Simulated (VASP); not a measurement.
# Shielding tensors and field gradients of BaF2 (Frankdicksonite), part 4 of 4

What are the shielding tensors of BaF2 (Frankdicksonite)? The cell is of the fluorite type, one of the forms listed for this formula, which need not be the common one. The start is a cell from a database of measured crystal structures.

VASP 6.6.1, plane waves and PAW; the level of theory is named at each step.

So far. Step 2 (Ground state): The cell has a gap of 6.76 eV on this mesh and a pressure of +2.4 GPa, which holds the misfit of the given cell and coordinates with this functional, and any error of cutoff, mesh and data sets. Spin-orbit coupling is left out, which can shift or reorder these edges.

## (4) Another functional, PAW release LDA 64 (continued)

Level of this step: chemical shifts by linear response (GIPAW), LDA; plane waves and PAW (Ba_sv, F) (VASP).

OUTCAR, selected parts (step 4):

```text
The static configuration has the point symmetry O_h .

 Found     16 irreducible k-points:

   NELECT =      24.0000    total number of electrons

  Total       -1.2516655     -1.2516655     -1.2516655      0.0000000     -0.0000000      0.0000000
  in kB      -33.6560205    -33.6560205    -33.6560205      0.0000000     -0.0000000      0.0000000
  external PRESSURE =     -33.6560205 kB  Pullay stress =       0.0000000 kB

 POSITION                                       TOTAL-FORCE (eV/Angst)
 -----------------------------------------------------------------------------------
      0.00000      0.00000      0.00000         0.000000      0.000000      0.000000
      4.65008      4.65008      4.65008        -0.000000     -0.000000      0.000000
      1.55002      1.55002      1.55002         0.000000      0.000000     -0.000000
 -----------------------------------------------------------------------------------
    total drift:                                0.000000      0.000000      0.000000

  ORBITAL MAGNETIC SUSCEPTIBILITY, excluding core contribution
 -------------------------------------------------------------
  Approximate magnetic susceptibility, pGv (10^-6 cm^3/mole)
     1        -41.573345          0.000000         -0.000000
     2         -0.000000        -41.573345         -0.000000
     3         -0.000000          0.000000        -41.573345
 -------------------------------------------------------------
  Approximate magnetic susceptibility, vGv (10^-6 cm^3/mole)
     1        -37.603660         -0.000000          0.000000
     2          0.000000        -37.603660          0.000000
     3         -0.000000         -0.000000        -37.603660

  BDIR labels direction of applied magnetic field (i.e. B0)
  For BDIR==1, B0 along x-axis, etc.
  Induced field listed along cartesian directions for each BDIR
 ------------------------------------------------------------------------------------------
                 EXCLUDING G=0 CONTRIBUTION              INCLUDING G=0 CONTRIBUTION
 ------------------------------------------------------------------------------------------
  ion  BDIR            X           Y           Z                X           Y           Z
          (   iso_shield        span        skew ) (   iso_shield        span        skew )
 ------------------------------------------------------------------------------------------
    1     1    5129.2826      0.0000      0.0000        5141.5485      0.0000      0.0000
          2       0.0000   5129.2826      0.0000           0.0000   5141.5485      0.0000
          3       0.0000      0.0000   5129.2826           0.0000      0.0000   5141.5485
          (    5129.2826      0.0000      0.0000 ) (    5141.5485      0.0000      0.0000 )

    2     1     116.7959      0.0000      0.0000         129.0618      0.0000      0.0000
          2      -0.0000    116.7959      0.0000          -0.0000    129.0618      0.0000
          3       0.0000     -0.0000    116.7959           0.0000     -0.0000    129.0618
          (     116.7959      0.0000      0.0000 ) (     129.0618      0.0000      0.0000 )

    3     1     116.7959      0.0000      0.0000         129.0618      0.0000      0.0000
          2       0.0000    116.7959      0.0000           0.0000    129.0618      0.0000
          3       0.0000      0.0000    116.7959           0.0000      0.0000    129.0618
          (     116.7959      0.0000      0.0000 ) (     129.0618      0.0000      0.0000 )
 ------------------------------------------------------------------------------------------

[... 10 parts as in an earlier step ...]

[... 1 further part left out ...]
```

Numbers from this step:

| Item | Value |
| --- | --- |
| free energy (TOTEN) | -18.60 eV |
| Fermi energy | -2.406 eV |
| pressure | -3.366 GPa |
| gap on the k-mesh | 6.403 eV |
| least direct gap on the k-mesh | 6.474 eV |

Valence and core; the G = 0 term is that of a spherical sample. NMR shielding, by row:

```
atom  isotropic shielding (ppm)  span (ppm)  skew  isotropic shielding without the G = 0 term (ppm)
 Ba1                       5142           0     -                                              5129
  F2                      129.1           0     -                                             116.8
  F3                      129.1           0     -                                             116.8
```

Ordered as |Vzz| ≥ |Vxx| ≥ |Vyy|, the program's way. Electric field gradients, by row:

```
atom  Vxx (V/Å²)  Vyy (V/Å²)  Vzz (V/Å²)  asymmetry
 Ba1           0           0           0          -
  F2       0.004       0.004      -0.007          -
  F3       0.004       0.004      -0.007          -
```

Against the first shielding run the largest change is -94.9 ppm, on Ba1.

## (5) Summary

This step: chemical shifts by linear response (GIPAW), PBE, LDA; plane waves and PAW (VASP 6.6.1).

No new run; the numbers come from the runs before.

Isotropic shieldings. Cost is wall time times ranks on a shared host. Shieldings by setting:

```
                run  ENCUT (eV)  k mesh  Ba1, Wyckoff letter a (ppm)  F2, Wyckoff letter c (ppm)  cost (core minutes)
first shielding run         560   6x6x6                         5236                       154.7                  6.6
 another functional         560   6x6x6                         5142                       129.1                  6.6
```

## (6) What came out

| Item | Value |
| --- | --- |
| Ba, isotropic shielding | 5236.5 ppm |
| F, isotropic shielding | 154.7 ppm |

At PBE, in the first shielding run, the isotropic shieldings are Ba 5236.5 ppm; F 154.7 ppm. In the first shielding run all tensors are isotropic to 0.5 ppm, as the cubic site symmetry asks. In the undistorted cell the field gradients vanish by symmetry; what its table shows is numerical noise. Against the first shielding run, the one with another functional moves the shieldings by at most 95 ppm. Shifts were not obtained, since a shift is the shielding of a reference compound, computed alike, less these values. The G = 0 term is the part set by the sample's shape, taken here for a sphere. Spin-orbit effects on the shifts of and near heavy atoms are left out. No finer mesh was run, so convergence in it isn't shown. VASP's guide advises LASPH and NLSPLINE for shieldings, which this input doesn't set; the effect wasn't tested. The cell is of the fluorite type, one of the forms listed for this formula, which need not be the common one.

Wall times in the study that this comes from, which may hold more runs than are used here (VASP, BaF2, 3 atoms), all on 2 MPI ranks of Intel Xeon Platinum 8259CL at 2.50GHz (Skylake/Cascade Lake), shared host:

| run | level | k-mesh | cutoff | wall time |
| --- | --- | --- | --- | --- |
| SCF | PBE | 5×5×5 | 520 eV | 8 s |
| NMR shieldings and field gradients | PBE | 6×6×6 | 560 eV | 3.3 min |
| NMR shieldings and field gradients | LDA | 6×6×6 | 560 eV | 3.3 min |

[Lines on the potential files, build, host, timing and source positions are cut from VASP's logs without a mark.]

[Logs are printed without paths, hosts, clocks, repeated set-up lines and the standing remarks that a program may print on its own settings, such as how far it seeks lower states.]

[Hosts, paths, dates, database ids (printed as entryN), source tags and the programs' standing remarks are cut or masked in the printed files.]
